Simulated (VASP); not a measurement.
# CdSe (Cadmoselite): the relaxed cell at several levels, part 2 of 3

Aim: relax CdSe (Cadmoselite) at several levels and hold each cell against experiment. LASPH is on for some levels and off for others; the table marks which. The start is a cell from a database of measured crystal structures.

VASP 6.6.1, plane waves and PAW; the level of theory is named at each step.

So far. Step 2 (Relaxation with PBE): It ends with a largest force of 0.008 eV/Å and a pressure of -0.01 GPa. The volume lies +6.6 % from that of the database's start. The conventional cell has a = 4.389 and c = 7.173 Å.

The database entry behind the starting cell has ideal inner coordinates that were not refined, so it need not match the best structure at ambient conditions.

### Step 3. Relaxation with LDA

This step: LDA; plane waves and PAW (Cd, Se) (VASP 6.6.1).

LDA, the lowest rung, knows the local density alone.

INCAR reads:

```
SYSTEM = CdSe
PREC = Accurate
ENCUT = 520
EDIFF = 1E-06
NELM = 100
ISMEAR = -1
SIGMA = 0.05
LREAL = .FALSE.
ALGO = Normal
GGA = CA
NBANDS = 24
LORBIT = 11
LWAVE = .FALSE.
LCHARG = .FALSE.
KPAR = 2
IBRION = 2
NSW = 60
ISIF = 3
EDIFFG = -0.01
```

POSCAR reads:

```
CdSe
1.0
    4.2985000000      0.0000000000      0.0000000000
   -2.1492500000      3.7226101982      0.0000000000
    0.0000000000      0.0000000000      7.0152000000
Cd Se
2 2
Direct
    0.6666666667      0.3333333333      0.0000000000
    0.3333333333      0.6666666667      0.5000000000
    0.6666666667      0.3333333333      0.3750000000
    0.3333333333      0.6666666667      0.8750000000
```

KPOINTS reads:

```
Automatic mesh
0
Gamma
6 6 3
0 0 0
```

Potentials, in the order of the species: Cd and Se (PBE family, release 64).

Command:

```bash
mpirun -np 2 vasp_std
```

The program printed:

```text
[banner, memory and clock lines left out]
running    2 mpi-ranks, on    1 nodes
 distrk:  each k-point on    1 cores,    2 groups
 distr:  one band on    1 cores,    1 groups

 POSCAR found type information on POSCAR CdSe
 POSCAR found :  2 types and       4 ions
|                                                                             |
|               ----> ADVICE to this user running VASP <----                  |
|                                                                             |
|     You enforced a specific xc type in the INCAR file but a different       |
|     [... a line on the potential file left out ...]
|     I HOPE YOU KNOW WHAT YOU ARE DOING!                                     |
|                                                                             |

 LDA part: xc-table for (Slater(with rela. corr.)+CA(PZ))
 , standard interpolation
 POSCAR, INCAR and KPOINTS ok, starting setup
 FFT: planning ... GRIDC
 FFT: planning ... GRID_SOFT
 FFT: planning ... GRID
 WAVECAR not read
 entering main loop
       N       E                     dE             d eps       ncg     rms          rms(c)
DAV:   1     0.243059616579E+03    0.24306E+03   -0.17174E+04   672   0.135E+03
DAV:   2    -0.146367133268E+01   -0.24452E+03   -0.23785E+03   776   0.329E+02
DAV:   3    -0.143512346483E+02   -0.12888E+02   -0.12835E+02   816   0.762E+01
DAV:   4    -0.144510583409E+02   -0.99824E-01   -0.99802E-01   760   0.662E+00
DAV:   5    -0.144518087063E+02   -0.75037E-03   -0.75028E-03   824   0.519E-01    0.799E+00
DAV:   6    -0.136220004071E+02    0.82981E+00   -0.19246E+00   880   0.153E+01    0.638E+00
DAV:   7    -0.135870571501E+02    0.34943E-01   -0.52205E-01   752   0.395E+00    0.310E+00
DAV:   8    -0.135804505795E+02    0.66066E-02   -0.56910E-02   752   0.260E+00    0.334E-01
DAV:   9    -0.135789551627E+02    0.14954E-02   -0.98336E-03   776   0.123E+00    0.927E-02
DAV:  10    -0.135789019364E+02    0.53226E-04   -0.61874E-04   768   0.245E-01    0.526E-02
DAV:  11    -0.135789297663E+02   -0.27830E-04   -0.13943E-04   824   0.963E-02    0.195E-02
DAV:  12    -0.135789117795E+02    0.17987E-04   -0.65539E-05   792   0.748E-02    0.803E-03
DAV:  13    -0.135789122909E+02   -0.51140E-06   -0.67922E-06   800   0.143E-02
   1 F= -.13578912E+02 E0= -.13578790E+02  d E =-.135789E+02
 curvature:   0.00 expect dE= 0.000E+00 dE for cont linesearch  0.000E+00
 trial: gam= 0.00000 g(F)=  0.945E-04 g(S)=  0.307E-01 ort = 0.000E+00 (trialstep = 0.100E+01)
 search vector abs. value=  0.308E-01
 bond charge predicted
       N       E                     dE             d eps       ncg     rms          rms(c)
DAV:   1    -0.139815372957E+02   -0.40263E+00   -0.81457E+00   728   0.287E+01    0.418E+00
DAV:   2    -0.136241179639E+02    0.35742E+00   -0.10366E+00   720   0.126E+01    0.135E+00
DAV:   3    -0.135930663660E+02    0.31052E-01   -0.10061E-01   736   0.245E+00    0.115E+00
DAV:   4    -0.135890377889E+02    0.40286E-02   -0.80571E-03   680   0.756E-01    0.181E-01
DAV:   5    -0.135884667833E+02    0.57101E-03   -0.23895E-03   816   0.586E-01    0.117E-01
DAV:   6    -0.135884717805E+02   -0.49972E-05   -0.27854E-04   680   0.129E-01    0.240E-02
DAV:   7    -0.135884703232E+02    0.14573E-05   -0.89271E-06   824   0.304E-02    0.148E-02
DAV:   8    -0.135884705061E+02   -0.18291E-06   -0.23705E-06   544   0.806E-03
   2 F= -.13588471E+02 E0= -.13588404E+02  d E =-.955822E-02
 trial-energy change:   -0.009558  1 .order   -0.009127   -0.030841    0.012587
 step:   0.7221(harm=  0.7102)  dis= 0.00077  next Energy=   -13.590210 (dE=-0.113E-01)
 bond charge predicted
       N       E                     dE             d eps       ncg     rms          rms(c)
DAV:   1    -0.136200099804E+02   -0.31540E-01   -0.63331E-01   720   0.819E+00    0.124E+00
DAV:   2    -0.135932518337E+02    0.26758E-01   -0.72974E-02   720   0.331E+00    0.433E-01
DAV:   3    -0.135906646106E+02    0.25872E-02   -0.70120E-03   760   0.691E-01    0.372E-01
DAV:   4    -0.135902309600E+02    0.43365E-03   -0.61610E-04   672   0.163E-01    0.591E-02
DAV:   5    -0.135901827817E+02    0.48178E-04   -0.20130E-04   808   0.166E-01    0.203E-02
DAV:   6    -0.135901834683E+02   -0.68662E-06   -0.22776E-05   672   0.410E-02    0.634E-03
DAV:   7    -0.135901835053E+02   -0.36983E-07   -0.50492E-07   368   0.472E-03
   3 F= -.13590184E+02 E0= -.13590105E+02  d E =-.112712E-01
 curvature:  -0.35 expect dE=-0.399E-05 dE for cont linesearch -0.298E-06
 trial: gam=-0.00485 g(F)=  0.445E-05 g(S)=  0.681E-05 ort = 0.161E-03 (trialstep = 0.944E+00)
 search vector abs. value=  0.104E-04
 reached required accuracy - stopping structural energy minimisation
```

Run time: 16 s. Hardware: 2 MPI ranks of Intel Xeon 6975P-C (Granite Rapids), shared host; peak memory 0.39 GiB; 31 s of CPU time.

OUTCAR, selected parts (step 3):

```text
 Found     14 irreducible k-points:

   NELECT =      36.0000    total number of electrons

 E-fermi :   1.1291

 k-point     1 :       0.0000    0.0000    0.0000
  band No.  band energies     occupation
    ...
     14       0.0513      2.00000
     15       0.0513      2.00000
     16       0.8093      1.99667
     17       0.8728      1.98820
     18       0.8728      1.98820
     19       1.3403      0.02884
     20       2.9049      0.00000
     21       6.5774      0.00000
     22       6.5774      0.00000
     23       6.8525      0.00000
    ...

 k-point     2 :       0.1667    0.0000    0.0000
  band No.  band energies     occupation
    ...
     14      -1.0671      2.00000
     15      -0.6344      2.00000
     16      -0.2928      2.00000
     17       0.5856      1.99996
     18       0.6645      1.99982
     19       2.7436      0.00000
     20       3.9071      0.00000
     21       5.9286      0.00000
     22       6.9551      0.00000
     23       6.9574      0.00000
    ...

  Total       -0.0127856     -0.0127856      0.0154132      0.0000000      0.0000000      0.0000000
  in kB       -0.1869428     -0.1869428      0.2253620      0.0000000      0.0000000      0.0000000
  external PRESSURE =      -0.0495079 kB  Pullay stress =       0.0000000 kB

  energy-cutoff  :      520.00
  volume of cell :      109.58
      direct lattice vectors                 reciprocal lattice vectors
     4.262530571  0.000000000 -0.000000000     0.234602423  0.135447772 -0.000000000
    -2.131265286  3.691459759  0.000000000    -0.000000000  0.270895544 -0.000000000
     0.000000000  0.000000000  6.963972619     0.000000000 -0.000000000  0.143596199

 POSITION                                       TOTAL-FORCE (eV/Angst)
 -----------------------------------------------------------------------------------
      2.13127      1.23049      6.96321        -0.000000     -0.000000     -0.004800
     -0.00000      2.46097      3.48122         0.000000     -0.000000     -0.004800
      2.13127      1.23049      2.61225         0.000000      0.000000      0.004800
     -0.00000      2.46097      6.09424         0.000000      0.000000      0.004800
 -----------------------------------------------------------------------------------
    total drift:                               -0.000000     -0.000000      0.000111

  FREE ENERGIE OF THE ION-ELECTRON SYSTEM (eV)
  ---------------------------------------------------
  free  energy   TOTEN  =       -13.5901835053 eV

  energy  without entropy=      -13.5900259189  energy(sigma->0) =      -13.59010471

 total charge
# of ion       s       p       d       tot
------------------------------------------
    1        0.459   0.337   9.552  10.348
    2        0.459   0.337   9.552  10.348
    3        1.449   2.382   0.025   3.856
    4        1.449   2.382   0.025   3.856
--------------------------------------------------
tot          3.816   5.438  19.153  28.407

[... 9 parts as in an earlier step ...]

[... 5 further parts left out ...]
```

CONTCAR:

```
CdSe
   1.00000000000000
     4.2625305713656028    0.0000000000000000   -0.0000000000000000
    -2.1312652856828014    3.6914597592421829    0.0000000000000000
     0.0000000000000000    0.0000000000000000    6.9639726189184916
  Cd              Se
     2     2
Direct
     0.6666666667000030    0.3333333332999970    0.9998905428950879
     0.3333333332999970    0.6666666667000030    0.4998905428950879
     0.6666666667000030    0.3333333332999970    0.3751094571049121
     0.3333333332999970    0.6666666667000030    0.8751094571049121
```

The PAW data sets were made with PBE, though LDA sets exist; this is a small mismatch.

The steps of the relaxation:

```tsv
step	energy less that of the first step (eV)	largest force (eV/Å)	pressure (GPa)	volume (Å³)
1	0.0000	0.0221	-1.31	112.25
2	-0.0096	0.0030	0.56	108.56
3	-0.0113	0.0048	-0.01	109.58
```

```tsv
conventional cell, symmetrised	before	after	change
a (Å)	4.299	4.263	-0.8 %
b (Å)	4.299	4.263	-0.8 %
c (Å)	7.015	6.964	-0.7 %
volume (Å³/atom)	28.06	27.39	-2.4 %
```

The relaxed structure:

```xyz
4
Lattice="4.2625 0.0000 0.0000 -2.1313 3.6915 0.0000 0.0000 0.0000 6.9640" Properties=species:S:1:pos:R:3 pbc="T T T"
Cd    2.1313    1.2305   -0.0008
Cd    0.0000    2.4610    3.4812
Se    2.1313    1.2305    2.6123
Se    0.0000    2.4610    6.0942
```

This step gave:

```yaml
free_energy_toten: -13.59 eV
energy_at_zero_smearing: -13.59 eV
fermi_energy: 1.129 eV
pressure: -0.004951 GPa
scf_cycles_over_all_ionic_steps: 28
gap_on_the_k_mesh: 0.4675 eV
least_direct_gap_on_the_k_mesh: 0.4675 eV
```

It ends at 27.39 Å³/atom, -2.4 % from the start, with 0.00 GPa left. The conventional cell has a = 4.263 and c = 6.964 Å.

### Step 4. Relaxation with r2SCAN

This step: r2SCAN; plane waves and PAW (Cd, Se) (VASP 6.6.1).

r2SCAN adds the kinetic-energy density, costs more than a GGA and is run with LASPH.

INCAR, as its differences from that of step 3:

```diff
@@ -9,3 +9,4 @@
 ALGO = Normal
-GGA = CA
+METAGGA = R2SCAN
+LASPH = .TRUE.
 NBANDS = 24
```

POSCAR is that of step 3.

KPOINTS is that of step 3.

Command:

```bash
mpirun -np 2 vasp_std
```

The program printed:

```text
[banner, memory and clock lines left out]
running    2 mpi-ranks, on    1 nodes
[...]
[... a notice as in an earlier step ...]

 LDA part: xc-table for (None), standard interpolation
 POSCAR, INCAR and KPOINTS ok, starting setup
[...]
entering main loop
       N       E                     dE             d eps       ncg     rms          rms(c)
DAV:   1     0.182668927507E+03    0.18267E+03   -0.17586E+04   672   0.139E+03
DAV:   2    -0.682941458589E+02   -0.25096E+03   -0.24416E+03   776   0.336E+02
DAV:   3    -0.814459716070E+02   -0.13152E+02   -0.13104E+02   816   0.784E+01
DAV:   4    -0.815417230663E+02   -0.95751E-01   -0.95730E-01   768   0.666E+00
[...]
DAV:  12    -0.718074007955E+02   -0.21429E-04   -0.11029E-04   808   0.104E-01    0.429E-02
DAV:  13    -0.718073979475E+02    0.28480E-05   -0.50161E-05   720   0.709E-02    0.440E-03
DAV:  14    -0.718073986823E+02   -0.73481E-06   -0.88921E-07   592   0.788E-03
   1 F= -.71807399E+02 E0= -.71807399E+02  d E =-.718074E+02
[...]
DAV:  10    -0.718250457295E+02    0.33316E-06   -0.65790E-08   352   0.284E-03
   2 F= -.71825046E+02 E0= -.71825045E+02  d E =-.176470E-01
 trial-energy change:   -0.017647  1 .order   -0.018719   -0.059726    0.022288
 step:   0.7122(harm=  0.7282)  dis= 0.00075  next Energy=   -71.828279 (dE=-0.209E-01)
[...]
N       E                     dE             d eps       ncg     rms          rms(c)
DAV:   1    -0.718822146994E+02   -0.57169E-01   -0.12498E+00   720   0.113E+01    0.178E+00
DAV:   2    -0.718330072834E+02    0.49207E-01   -0.13634E-01   688   0.448E+00    0.579E-01
DAV:   3    -0.718290300600E+02    0.39772E-02   -0.11983E-02   688   0.980E-01    0.530E-01
DAV:   4    -0.718282574925E+02    0.77257E-03   -0.16248E-03   712   0.239E-01    0.775E-02
DAV:   5    -0.718282164509E+02    0.41042E-04   -0.25492E-04   800   0.182E-01    0.494E-02
DAV:   6    -0.718282268161E+02   -0.10365E-04   -0.45258E-05   704   0.462E-02    0.104E-02
DAV:   7    -0.718282253977E+02    0.14184E-05   -0.25431E-06   632   0.162E-02    0.276E-03
DAV:   8    -0.718282252178E+02    0.17993E-06   -0.30795E-07   368   0.464E-03
   3 F= -.71828225E+02 E0= -.71828225E+02  d E =-.208265E-01
[...]
reached required accuracy - stopping structural energy minimisation
```

It took 74 s on 2 MPI ranks; peak memory 0.49 GiB.

OUTCAR, selected parts (step 4):

```text
  Total        0.0079904      0.0079904     -0.0015264      0.0000000      0.0000000      0.0000000
  in kB        0.1103565      0.1103565     -0.0210818      0.0000000      0.0000000      0.0000000
  external PRESSURE =       0.0665438 kB  Pullay stress =       0.0000000 kB

 POSITION                                       TOTAL-FORCE (eV/Angst)
 -----------------------------------------------------------------------------------
      2.17225      1.25415      7.09618        -0.000000     -0.000000     -0.009754
     -0.00000      2.50830      3.54771        -0.000000      0.000000     -0.009754
      2.17225      1.25415      2.66212         0.000000      0.000000      0.009754
     -0.00000      2.50830      6.21059         0.000000      0.000000      0.009754
 -----------------------------------------------------------------------------------
    total drift:                               -0.000000     -0.000000     -0.003825

  FREE ENERGIE OF THE ION-ELECTRON SYSTEM (eV)
  ---------------------------------------------------
  free  energy   TOTEN  =       -71.8282252178 eV

  energy  without entropy=      -71.8282244583  energy(sigma->0) =      -71.82822484

[... 2 parts as in an earlier step ...]

[... 2 further parts left out ...]
[key lines of the parts left out:]
E-fermi :   0.9753
```

The PAW data sets were made with PBE, which is usual practice but a small mismatch for other functionals.

The steps of the relaxation:

```tsv
step	energy less that of the first step (eV)	largest force (eV/Å)	pressure (GPa)	volume (Å³)
1	0.0000	0.0218	1.83	112.25
2	-0.0176	0.0058	-0.65	117.55
3	-0.0208	0.0098	0.01	116.01
```

```tsv
conventional cell, symmetrised	before	after	change
a (Å)	4.299	4.344	+1.1 %
b (Å)	4.299	4.344	+1.1 %
c (Å)	7.015	7.097	+1.2 %
volume (Å³/atom)	28.06	29.00	+3.3 %
```

The relaxed structure:

```xyz
4
Lattice="4.3445 0.0000 0.0000 -2.1722 3.7624 0.0000 0.0000 0.0000 7.0969" Properties=species:S:1:pos:R:3 pbc="T T T"
Cd    2.1722    1.2541   -0.0008
Cd    0.0000    2.5083    3.5477
Se    2.1722    1.2541    2.6621
Se    0.0000    2.5083    6.2106
```

It ends at 29.00 Å³/atom, +3.3 % from the start, with 0.01 GPa left. The conventional cell has a = 4.344 and c = 7.097 Å.

(Continued in part 3 of 3.)

[Lines on the potential files, build, host, timing and source positions are cut from VASP's logs without a mark.]

[Logs are printed without paths, hosts, clocks, repeated set-up lines and the standing remarks that a program may print on its own settings, such as how far it seeks lower states.]

[Hosts, paths, dates, database ids (printed as entryN), source tags and the programs' standing remarks are cut or masked in the printed files.]

[A measured line is paired with the nearest computed mode of its activity, which favours agreement.]

[In band tables of VASP the shares of atoms and orbitals are scaled to a sum of 1 inside the atoms' spheres.]
